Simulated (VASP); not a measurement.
**IrRu under changes of volume**

One of the cells (14.202 Å³/atom); the others are scaled copies at fixed shape and fractional positions:

```
Ir Ru
1.0
     2.74296    0.00000    0.00000
    -1.37148    2.37547    0.00000
     0.00000    0.00000    4.35938
Ir Ru
1 1
Direct
  0.00000 0.00000 0.50000
  0.66667 0.33333 0.00000
```

The cell comes from a database or a generator and needn't be the stable form of this composition.

| Quantity | Value |
| --- | --- |
| Program | VASP 6.6.1 |
| Functional | r2SCAN |
| Potentials or basis | VASP PAW PBE potentials, release 64 (Ir, Ru_pv) |
| Cutoff | 520 eV |
| k mesh | 11 × 11 × 6 |
| Occupations | fermi-dirac, width 0.05 eV |
| Spin | no spin polarisation |

| volume (Å³/atom) | energy over the lowest point (meV/atom) | pressure (GPa) |
| --- | --- | --- |
| 13.089 | 58.06 | 26.0 |
| 13.367 | 21.40 | 16.3 |
| 13.645 | ? | ? |
| 14.202 | 0.00 | -6.8 |
| 14.481 | 17.07 | -12.8 |
| 14.759 | 43.99 | -18.1 |

**Question.** What does the run at 13.645 Å³/atom give?

**Answer.** Energy over the lowest point 0.65 meV/atom; pressure 7.7 GPa.

Worked out: A Birch-Murnaghan fit of order 3 (a polynomial in V^(-2/3)) to the other rows has its minimum at 13.93 Å³/atom with B0 = V·E''(V) = 360 GPa and B' = 5.0 at fixed shape and positions, which overstates the stiffness. It gives 0.67 meV/atom at 13.645 Å³/atom, against the run's 0.65, and -dE/dV = 7.7 GPa, against 7.7.

Energies are extrapolated to zero smearing.

Caveats: the PAW data sets were made with another functional, which shifts forces and pressure a little.

Time and hardware: 6 timed runs behind this (r2SCAN equation of state; inputs of 2 atoms) took 52 to 64 s of wall time each (median 56 s), on one MPI rank of Intel Xeon 6975P-C (Granite Rapids). Launch command: `mpirun -np 1 vasp_std > vasp.out`. The hosts were shared with other jobs, which can slow a run.
